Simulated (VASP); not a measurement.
A run of VASP 6.6.1:

Contents of INCAR:

```
SYSTEM = CsGeBr3
  PREC = Accurate
  ENCUT = 520
  EDIFF = 1E-6
  ISMEAR = 0
  SIGMA = 0.05
  LREAL = .False.
  LASPH = .True.
  NELM = 100
  ALGO = Fast
  ISIF = 2
  LWAVE = .False.
  LCHARG = .False.
  GGA = PE
  NBANDS = 30
```

KPOINTS

```
regular mesh
0
Gamma
  6 6 6
  0 0 0
```

The input POSCAR:

```
CsGeBr3
1.0
    5.5333271400      0.0000000000      0.0000000000
    0.0000000000      5.5333271400      0.0000000000
    0.0000000000      0.0000000000      5.5333271400
Cs Ge Br
1 1 3
Direct
    0.0000000000     -0.0903615469      0.0000000000
    0.5000000000      0.5000000000      0.5000000000
    0.5000000000      0.5000000000      0.0000000000
    0.5000000000      0.0000000000      0.5000000000
    0.0000000000      0.5000000000      0.5000000000
```

Potentials or basis: VASP PAW PBE potentials, release 64 (Cs_sv, Ge_d, Br).

Launch:

```sh
$ cat potpaw_PBE.64/Cs_sv/POTCAR potpaw_PBE.64/Ge_d/POTCAR potpaw_PBE.64/Br/POTCAR > POTCAR
$ mpirun -np 1 vasp_std > vasp.out
```

Hardware: 1 thread of Intel(R) Xeon(R) Platinum 8488C (Sapphire Rapids), with other jobs on the host.

How long does it take, and how much memory?

Wall time 2.8 min on 1 thread of Intel(R) Xeon(R) Platinum 8488C (Sapphire Rapids), with other jobs on the host, peak memory 0.38 GiB. Counts: scf iterations 14, k points 40.
